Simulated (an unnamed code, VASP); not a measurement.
**Cross-check of AlP between VASP and the unnamed code**

Wanted: the spread between two codes on one cell, functional and k mesh. Of the first pair: The structure shown is the start of the unnamed-code relaxation below; VASP solves that cell, so the two are compared at the walk's first step.

Main program and level: unnamed code; plane waves, with VASP 6.6.1 beside it; PBE.

## Step 1: Set-up

Symmetry: R3m, No. 160, trigonal system. The conventional cell has a = 4.011 Å, b = 4.011 Å, c = 9.444 Å, α = 90.00°, β = 90.00°, γ = 120.00°. Nearest to Al lie 4 P at 2.39 to 2.44 Å. Nearest to P lie 4 Al at 2.39 to 2.44 Å. Farther neighbours are not listed.

## Step 2: unnamed code: relaxation, PBE

The unnamed code runs on its PAW soft_1 files.

The two programs are compared at the cell with which this relaxation starts, whose forces are those of its first step.

Contents of input.yaml:

```yaml
crystal:
  lattice:
    - [-0.0732470146, 2.7629388789, 2.7629388789]
    - [2.7629388789, -0.0732470146, 2.7629388789]
    - [2.7629388789, 2.7629388789, -0.0732470146]
  atoms:
    - { symbol: Al, position: [0.0013700044, 0.0013700044, 0.0013700044] }
    - { symbol: P, position: [0.7486299956, 0.7486299956, 0.7486299956] }
  conventional_axes: [[-1, 1, 0], [0, -1, 1], [1, 1, 1]]
kpoints:
  mp_grid: { grid: [12, 12, 12] }
hamiltonian:
  xc: pbe
  pseudopotentials: { kind: paw, paw: { folder: soft_1 } }
scf:
  occupations: { method: fixed }
output:
  forces: true
  stress: true
  eigenvalues: true
relax:
  adjacent_minimum: "off"
  f_tol: 0.001
  max_steps: 60
  cell: { stress_tol: 0.01, fix: [a, b, gamma] }
```

Started as:

```console
dft run input.yaml --threads 4 --pin off --max-ram 10240MiB --backend cpu --events-out ev --progress --plain --runs-dir out
```

Numbers of over 12 decimals in the logs are rounded to 6 here.

The log of the run:

```text
Engine: dft, aarch64-unknown-linux-gnu
Pseudopotentials: kind: paw
Pseudopotential: Al, paw, valence charge 3, recommended cutoff 420 eV (normal), soft_1/Al.paw
Pseudopotential: P, paw, valence charge 5, recommended cutoff 420 eV (normal), soft_1/P.paw
Functional definition: PBE
  parameter kappa = 0.804
  parameter beta = 0.066725
  exchange = pbe_x(kappa = kappa, mu = beta*pi^2/3)
  correlation = pbe_c(beta = beta)
Crystal: 2 atoms, lattice volume = 43.861 Å³
Basis set: ecut = 420 eV, 887 PW (Γ), exchange–correlation on 54×54×54 points (8 copies of the dense FFT grid, shifted against one another)
Bands: 8, of which v1, the nominal top of the filled ones, is band 4 counted from 1 (3 counted from 0)
Symmetry: 6 space group operations
Space group: R3m (ITA 160), of the structure as read, at distance tolerance 3.5e-5 Å
k-points: 189 of 1728 (time reversal used)
Non-local potential: Al, projectors of the file, l = 0: 2, l = 1: 2, l = 2: 1
Non-local potential: P, projectors of the file, l = 0: 2, l = 1: 2, l = 2: 1
PAW form: soft (Blöchl's): semilocal exchange-correlation on the pseudo side does not see the compensation charge
PAW one-centre angular grid: Al, 110 points (default); XC on 64 Gauss nodes
PAW one-centre angular grid: P, 110 points (default); XC on 64 Gauss nodes
Initial density: superposition of atomic densities (chi_scale 0.1, normalization cell, long waves kept (reshape's long-wave potential 0.00 eV rms))
Initial wavefunctions: pseudopotential atomic-orbital guess
Functional: x = pbe(κ = 0.804, μ = 0.219515), c = pbe(β = 0.066725)
SCF iter   1: F=—  HF=-1294.652958 eV  |F-HF|=—  |Δ(HF+E_count)|=         —  Δρ=4.13e-2  dr2=1.01e0  ethr=3.10e-3  ⟨swp⟩=5.3  Hψ=11211  notcnv=0  defer=363
preconditioner: auto → none  [insulator: Δε(μ)=2.127 eV  Ē_g=9.847 eV  n_scr=8 (ndim 8)  ℏωp=15.9 eV  f_vac=0.000  ε∞_Penn≈3.6]
SCF iter   2: F=—  HF=-1294.417764 eV  |F-HF|=—  |Δ(HF+E_count)|=   2.35e-1  Δρ=1.79e-2  dr2=1.02e-1  ethr=3.10e-3  ⟨swp⟩=3.3  Hψ=4306  notcnv=0  defer=355
SCF iter   3: F=—  HF=-1294.405485 eV  |F-HF|=—  |Δ(HF+E_count)|=   1.23e-2  Δρ=6.48e-3  dr2=1.53e-2  ethr=1.27e-3  ⟨swp⟩=1.9  Hψ=1811  notcnv=0  defer=358
SCF iter   4: F=—  HF=-1294.404290 eV  |F-HF|=—  |Δ(HF+E_count)|=   1.19e-3  Δρ=4.50e-4  dr2=7.82e-5  ethr=1.92e-4  ⟨swp⟩=3.0  Hψ=2354  notcnv=0  defer=369
SCF iter   5: F=—  HF=-1294.404362 eV  |F-HF|=—  |Δ(HF+E_count)|=   7.16e-5  Δρ=9.40e-5  dr2=2.56e-6  ethr=9.77e-7  ⟨swp⟩=2.1  Hψ=2485  notcnv=0  defer=361
SCF iter   6: F=—  HF=-1294.404364 eV  |F-HF|=—  |Δ(HF+E_count)|=   2.00e-6  Δρ=2.42e-5  dr2=1.62e-7  ethr=3.21e-8  ⟨swp⟩=2.7  Hψ=2333  notcnv=0  defer=365
SCF iter   7: F=-1294.404364 eV  HF=-1294.404364 eV  |F-HF|=4.16e-10  |Δ(HF+E_count)|=   1.45e-7  Δρ=2.81e-6  dr2=4.77e-9  ethr=1.25e-9  ⟨swp⟩=8.8  Hψ=11954  notcnv=0
SCF 1 converged in 7 iterations: F = -1294.404364 eV  dr2 = 4.77e-9
  greatest PAW one-centre occupation: 0.773 electrons in one spin orbital (limit 2), on the P atom at site 1 (counted from 0), in its partial waves of l = 0
relax step   1: F+E_penalty+E_count = -1294.40436397 eV  Δ(F+E_penalty+E_count) = +0.000e0 eV  max|allowed force component| = 3.611e-2 eV/Å  Δτ_max = 0.0000 Å  P = -3.627 GPa  Ω = 43.861 Å³  fix = [a, b, gamma]  reactions: a -5.217, b -5.217 GPa  (7 SCF iters, dr2 threshold 1.00e-7 eV, accepted)
[...]
relax step   2: F+E_penalty+E_count = -1294.40502805 eV  Δ(F+E_penalty+E_count) = -6.641e-4 eV  max|allowed force component| = 2.319e-3 eV/Å  Δτ_max = 0.0058 Å  P = -3.313 GPa  Ω = 43.640 Å³  energy of the carried Pulay correction = +1.748e-5 eV  fix = [a, b, gamma]  reactions: a -5.003, b -5.003 GPa  (4 SCF iters, dr2 threshold 2.00e-7 eV, accepted)
[...]
relax step   3: F+E_penalty+E_count = -1294.40502983 eV  Δ(F+E_penalty+E_count) = -1.779e-6 eV  max|allowed force component| = 1.468e-3 eV/Å  Δτ_max = 0.0001 Å  P = -3.332 GPa  Ω = 43.652 Å³  energy of the carried Pulay correction = +1.656e-5 eV  fix = [a, b, gamma]  reactions: a -5.008, b -5.008 GPa  (3 SCF iters, dr2 threshold 1.07e-8 eV, accepted)
[...]
relax step   4: F+E_penalty+E_count = -1294.40503005 eV  Δ(F+E_penalty+E_count) = -2.136e-7 eV  max|allowed force component| = 4.618e-5 eV/Å  Δτ_max = 0.0001 Å  P = -3.338 GPa  Ω = 43.655 Å³  energy of the carried Pulay correction = +1.632e-5 eV  fix = [a, b, gamma]  reactions: a -5.007, b -5.007 GPa  (4 SCF iters, dr2 threshold 1.04e-9 eV, accepted)
[...]
relax step   5: F+E_penalty+E_count = -1294.40501403 eV  Δ(F+E_penalty+E_count) = +1.602e-5 eV  max|allowed force component| = 4.745e-5 eV/Å  Δτ_max = 0.0000 Å  P = -3.339 GPa  Ω = 43.655 Å³  fix = [a, b, gamma]  reactions: a -5.008, b -5.008 GPa  stress off target by 1.19e-3 GPa on what of the cell is left free  SCF on the basis re-selected at this cell (its energy is not comparable with the rows above)  (6 SCF iters)
basis re-selected at this cell: Δ(F+E_penalty+E_count) = +1.602e-5 eV, ΔP = -0.001 GPa vs the last step (what re-selecting the basis moved, of the pressure what is left beyond the Pulay correction that the steps carried, after the strain that the cell walked since its last selection, with what the two solves' SCF thresholds leave and, on support functions, any second-order correction that the steps lacked; it is no m [...]
SCF converged after 6 iterations
Free energy (F): -1294.405014 eV
Harris-Foulkes:  -1294.405014 eV  (|F-HF|=0.00e0)
Internal energy: -1294.405014 eV  (E = F + TS)
E sigma→0 (E₀):  -1294.405014 eV
Fermi energy:    4.575422 eV
--- Per-component energies (eV) ---
  E_band       = 0.858618
  E_kinetic    = 90.023045
  E_local      = -83.581581  (includes V_loc(G=0)·N_el)
  E_nonlocal   = 42.082347
  E_hartree    = 26.402476
  E_xc         = -109.996620
  E_vxc        = -89.357862  (∫ρ·V_xc dr)
  E_paw        = -1027.534496  (= ΣΔE_a)
  E_vpaw       = -11.112283  (= ΣTr[D̂ρ^β])
  E_aug_tail   = -0.000002  (compensation charges beyond the density's cutoff)
  E_ewald      = -231.800183
  E_smearing   = -0.000000  (= −TS)
  E_closure    = -0.000000  (closes the sum)
  Σ components = -1294.405014   (vs F -1294.405014, Δ=0.00e0)
--- Forces (eV/Å), atoms counted from 1 ---
  atom   1  Al    -0.00004747    -0.00004747    -0.00004747
  atom   2  P      0.00004742     0.00004742     0.00004742
  max |Σ_I F_I| component: 4.81e-8 eV/Å
--- Stress (GPa, compression-positive) ---
       -3.338911       1.668859       1.668859
        1.668859      -3.338911       1.668859
        1.668859       1.668859      -3.338911
  P = ⅓ Tr σ = -3.3389 GPa (-33.389 kbar)
--- Band table (eV; the first three rows and the last of 189) ---
  k-point 0: bands = ["-6.7292", "4.2883", "4.2883", "4.5754", "7.0078", "8.6813", "8.6813", "9.2873"]
  k-point 1: bands = ["-6.6599", "3.6744", "4.2317", "4.4835", "7.4392", "8.8068", "8.8151", "9.3693"]
  k-point 2: bands = ["-6.4577", "2.4860", "4.0915", "4.3130", "7.6814", "9.0926", "9.3753", "9.7693"]
  k-point 188: bands = ["-5.0742", "-0.7469", "3.4759", "3.4759", "6.5765", "8.9608", "8.9608", "12.2387"]
--- Relaxed structure (4 steps of the walk, 4 accepted, 1 SCFs on fresh bases) ---
  F+E_penalty+E_count = -1294.40501403 eV   max|allowed force component| = 4.745e-5 eV/Å   (the final SCF, on the basis selected at the relaxed cell)
  cell:  # Å, volume = 43.6547 Å³
    - [-0.081785, 2.754401, 2.754401]
    - [2.754401, -0.081785, 2.754401]
    - [2.754401, 2.754401, -0.081785]
  atoms:
    - { symbol: Al, position: [0.00198937, 0.00198937, 0.00198937] }
    - { symbol: P, position: [0.748011, 0.748011, 0.748011] }
```

The job ended after 11 s (4 threads of Arm Neoverse V1, shared host; peak memory 0.42 GiB).

## Step 3: VASP: single point, PBE, start cell, pair 1

The same cell, functional and mesh now go to VASP, with its own data sets.

Lines of VASP's logs that name or quote its potential files are left out.

Contents of INCAR:

```
SYSTEM = AlP
PREC = Accurate
ENCUT = 400
EDIFF = 1E-06
NELM = 120
ISMEAR = 0
SIGMA = 0.01
LREAL = .FALSE.
ALGO = Normal
GGA = PE
NBANDS = 10
LORBIT = 11
LWAVE = .FALSE.
LCHARG = .FALSE.
ISIF = 2
LASPH = .TRUE.
GGA_COMPAT = .FALSE.
EFERMI = MIDGAP
KPAR = 2
```

Contents of POSCAR:

```
AlP
1.0
   -0.0732470000      2.7629390000      2.7629390000
    2.7629390000     -0.0732470000      2.7629390000
    2.7629390000      2.7629390000     -0.0732470000
Al P
1 1
Direct
    0.0013699808      0.0013699808      0.0013699808
    0.7486299733      0.7486299733      0.7486299733
```

Contents of KPOINTS:

```
Automatic mesh
0
Gamma
12 12 12
0 0 0
```

The projector-augmented-wave data sets are Al and P (PBE family, release 64).

Started as:

```console
mpirun -np 2 vasp_std
```

The log of the run:

```text
[banner, memory and clock lines left out]
running    2 mpi-ranks, on    1 nodes
 distrk:  each k-point on    1 cores,    2 groups
 distr:  one band on    1 cores,    1 groups

 POSCAR found type information on POSCAR AlP
 POSCAR found :  2 types and       2 ions
 LDA part: xc-table for (Slater+PW92), standard interpolation
 POSCAR, INCAR and KPOINTS ok, starting setup
 FFT: planning ... GRIDC
 FFT: planning ... GRID_SOFT
 FFT: planning ... GRID
 WAVECAR not read
 entering main loop
       N       E                     dE             d eps       ncg     rms          rms(c)
DAV:   1     0.826003966413E+01    0.82600E+01   -0.26377E+03  3884   0.479E+02
DAV:   2    -0.996196573576E+01   -0.18222E+02   -0.17231E+02  4948   0.812E+01
DAV:   3    -0.106614854810E+02   -0.69952E+00   -0.69874E+00  4864   0.161E+01
DAV:   4    -0.106668595562E+02   -0.53741E-02   -0.53737E-02  4610   0.167E+00
DAV:   5    -0.106669442548E+02   -0.84699E-04   -0.84698E-04  4718   0.191E-01    0.421E+00
DAV:   6    -0.103695550049E+02    0.29739E+00   -0.68937E-01  4130   0.321E+00    0.263E+00
DAV:   7    -0.103344416558E+02    0.35113E-01   -0.20471E-01  4610   0.195E+00    0.136E+00
DAV:   8    -0.103349724009E+02   -0.53075E-03   -0.15492E-02  4198   0.639E-01    0.250E-01
DAV:   9    -0.103348847770E+02    0.87624E-04   -0.82007E-04  4180   0.163E-01    0.110E-01
DAV:  10    -0.103350777504E+02   -0.19297E-03   -0.31733E-04  4180   0.990E-02    0.160E-02
DAV:  11    -0.103350822320E+02   -0.44816E-05   -0.29926E-05  5074   0.260E-02    0.899E-03
DAV:  12    -0.103350837488E+02   -0.15168E-05   -0.21964E-06  4126   0.931E-03    0.396E-03
DAV:  13    -0.103350840439E+02   -0.29506E-06   -0.45232E-07  2948   0.389E-03
   1 F= -.10335084E+02 E0= -.10335084E+02  d E =0.000000E+00
```

OUTCAR, selected parts (step 3):

```text
ion  position               nearest neighbor table
   1  0.001  0.001  0.001-   2 2.39   2 2.44   2 2.44   2 2.44
   2  0.749  0.749  0.749-   1 2.39   1 2.44   1 2.44   1 2.44

  LATTYP: Found a trigonal (rhomboedric) cell.
 ALAT       =     3.9080722816
 COS(alpha) =     0.4733231340

 Subroutine GETGRP returns: Found  6 space group operations
 (whereof  6 operations were pure point group operations)

The static configuration has the point symmetry C_3v.

 Found    189 irreducible k-points:

   k-points           NKPTS =    189   k-points in BZ     NKDIM =    189   number of bands    NBANDS=     10

   dimension x,y,z NGX =    28 NGY =   28 NGZ =   28
   dimension x,y,z NGXF=    56 NGYF=   56 NGZF=   56

   ENCUT  =  400.0 eV  29.40 Ry    5.42 a.u.   6.37  6.37  6.37*2*pi/ulx,y,z

   NELECT =       8.0000    total number of electrons

 k-points in reciprocal lattice and weights: Automatic mesh
   0.00000000  0.00000000  0.00000000       0.001
   0.08333333  0.00000000  0.00000000       0.003
   0.16666667  0.00000000 -0.00000000       0.003
   0.25000000  0.00000000 -0.00000000       0.003
   0.33333333  0.00000000  0.00000000       0.003
   0.41666667  0.00000000  0.00000000       0.003
   0.50000000  0.00000000 -0.00000000       0.002
   0.08333333  0.08333333 -0.00000000       0.003
   0.16666667  0.08333333 -0.00000000       0.007
[...]
-0.41666667  0.50000000  0.41666667       0.003
   0.50000000  0.50000000  0.50000000       0.001

 average (electrostatic) potential at core
       1 -75.8780       2 -83.2893

 E-fermi :   4.8342

 k-point     1 :       0.0000    0.0000    0.0000
  band No.  band energies     occupation
      1      -7.1741      2.00000
      2       3.8458      2.00000
      3       3.8458      2.00000
      4       4.0694      2.00000
      5       6.5218      0.00000
      6       8.2223      0.00000
      7       8.2223      0.00000
      8       8.7678      0.00000
      9      12.6765      0.00000
    ...

 k-point     2 :       0.0833    0.0000    0.0000
  band No.  band energies     occupation
      1      -7.1050      2.00000
      2       3.2262      2.00000
      3       3.7883      2.00000
      4       3.9824      2.00000
      5       6.9536      0.00000
      6       8.3468      0.00000
      7       8.3534      0.00000
      8       8.8531      0.00000
      9      12.4027      0.00000
    ...

 k-point     3 :       0.1667    0.0000   -0.0000
  band No.  band energies     occupation
      1      -6.9034      2.00000
      2       2.0372      2.00000
      3       3.6461      2.00000
      4       3.8150      2.00000
      5       7.1911      0.00000
      6       8.6281      0.00000
      7       8.9149      0.00000
      8       9.2584      0.00000
      9      12.0098      0.00000
    ...

  Total       -1.0092743     -1.0092743     -1.0092743      0.4362917      0.4362917      0.4362917
  in kB      -36.8675508    -36.8675508    -36.8675508     15.9371999     15.9371999     15.9371999
  external PRESSURE =     -36.8675508 kB  Pullay stress =       0.0000000 kB

  energy-cutoff  :      400.00
  volume of cell :       43.86
      direct lattice vectors                 reciprocal lattice vectors
    -0.073247000  2.762939000  2.762939000    -0.173924889  0.178661296  0.178661296
     2.762939000 -0.073247000  2.762939000     0.178661296 -0.173924889  0.178661296
     2.762939000  2.762939000 -0.073247000     0.178661296  0.178661296 -0.173924889

 POSITION                                       TOTAL-FORCE (eV/Angst)
 -----------------------------------------------------------------------------------
      0.00747      0.00747      0.00747         0.035569      0.035569      0.035569
      4.08200      4.08200      4.08200        -0.035569     -0.035569     -0.035569
 -----------------------------------------------------------------------------------
    total drift:                               -0.000070     -0.000070     -0.000070

  FREE ENERGIE OF THE ION-ELECTRON SYSTEM (eV)
  ---------------------------------------------------
  free  energy   TOTEN  =       -10.3350840439 eV

  energy  without entropy=      -10.3350840439  energy(sigma->0) =      -10.33508404

 total charge
# of ion       s       p       d       tot
------------------------------------------
    1        0.392   0.355   0.000   0.747
    2        1.012   1.546   0.000   2.558
--------------------------------------------------
tot          1.404   1.901   0.000   3.306

[... 3 further parts left out ...]
```

The run ends at a pressure of -3.69 GPa, with forces up to 0.062 eV/Å.

## Step 4: Comparison

Known differences besides the potentials themselves: fixed occupations in the unnamed code, narrow Gaussian smearing in VASP; the cutoff is 420 eV in the unnamed code and 400 eV in VASP. Total energies have different zeros and are not compared.

Forces (eV/Å; atoms numbered as in POSCAR):

```csv
atom,"unnamed code x, y, z","VASP x, y, z"
Al1,"0.036, 0.036, 0.036","0.036, 0.036, 0.036"
P2,"-0.036, -0.036, -0.036","-0.036, -0.036, -0.036"
```

The forces differ by 0.5 meV/Å r.m.s., which is 1.5 % of the r.m.s. force of 0.036 eV/Å (both taken over all components).

## Step 5: unnamed code: relaxation, PBE

This run makes the geometry at which the two programs are then compared. The cell compared in this pair holds 43.65 Å³, against 43.86 Å³ for the pair before.

The structure compared here is the end of the unnamed-code relaxation.

This is the run of step 2 again, met here at its other cell.

## Step 6: VASP: single point, PBE, cell relaxed in part, pair 2

The same cell, functional and mesh now go to VASP, with its own data sets.

Edit INCAR of step 3 so:

```diff
@@ -2,3 +2,3 @@
 PREC = Accurate
-ENCUT = 400
+ENCUT = 500
 EDIFF = 1E-06
```

Contents of POSCAR:

```
AlP
1.0
   -0.0817846790      2.7544012145      2.7544012145
    2.7544012145     -0.0817846790      2.7544012145
    2.7544012145      2.7544012145     -0.0817846790
Al P
1 1
Direct
    0.0019893689      0.0019893689      0.0019893689
    0.7480106311      0.7480106311      0.7480106311
```

KPOINTS is that of step 3.

Started as:

```console
mpirun -np 2 vasp_std
```

The log of the run:

```text
[... set-up lines as in an earlier step ...]
 entering main loop
       N       E                     dE             d eps       ncg     rms          rms(c)
DAV:   1     0.110378892366E+02    0.11038E+02   -0.29502E+03  3804   0.577E+02
DAV:   2    -0.985028451399E+01   -0.20888E+02   -0.19901E+02  4970   0.886E+01
DAV:   3    -0.106632053470E+02   -0.81292E+00   -0.81164E+00  4776   0.179E+01
DAV:   4    -0.106700788858E+02   -0.68735E-02   -0.68729E-02  4622   0.193E+00
[...]
DAV:  11    -0.103361417245E+02   -0.53591E-05   -0.29798E-05  5044   0.265E-02    0.954E-03
DAV:  12    -0.103361432831E+02   -0.15586E-05   -0.23531E-06  4130   0.960E-03    0.401E-03
DAV:  13    -0.103361435477E+02   -0.26459E-06   -0.45604E-07  2822   0.389E-03
   1 F= -.10336144E+02 E0= -.10336144E+02  d E =0.000000E+00
```

Hardware: 2 MPI ranks of Intel Xeon Platinum 8488C (Sapphire Rapids), shared host.

OUTCAR, selected parts (step 6):

```text
  Total       -0.9277569     -0.9277569     -0.9277569      0.4558952      0.4558952      0.4558952
  in kB      -34.0497685    -34.0497685    -34.0497685     16.7318884     16.7318884     16.7318884
  external PRESSURE =     -34.0497685 kB  Pullay stress =       0.0000000 kB

 POSITION                                       TOTAL-FORCE (eV/Angst)
 -----------------------------------------------------------------------------------
      0.01080      0.01080      0.01080        -0.000559     -0.000559     -0.000559
      4.05947      4.05947      4.05947         0.000559      0.000559      0.000559
 -----------------------------------------------------------------------------------
    total drift:                               -0.000046     -0.000046     -0.000046

  FREE ENERGIE OF THE ION-ELECTRON SYSTEM (eV)
  ---------------------------------------------------
  free  energy   TOTEN  =       -10.3361435477 eV

  energy  without entropy=      -10.3361435477  energy(sigma->0) =      -10.33614355

[... 1 part as in an earlier step ...]

[... 2 further parts left out ...]
[key lines of the parts left out:]
E-fermi :   4.8859
```

The run ends at a pressure of -3.40 GPa, with forces up to 9.7e-4 eV/Å.

(Part 1 of 2 ends here.)

[Lines on the potential files, build, host, timing and source positions are cut from VASP's logs without a mark.]

[Logs are printed without paths, hosts, clocks, repeated set-up lines and the standing remarks that a program may print on its own settings, such as how far it seeks lower states.]

[Hosts, paths, dates, database ids (printed as entryN), source tags and the programs' standing remarks are cut or masked in the printed files.]

[VASP runs that did not converge can be left out without a line of their own.]
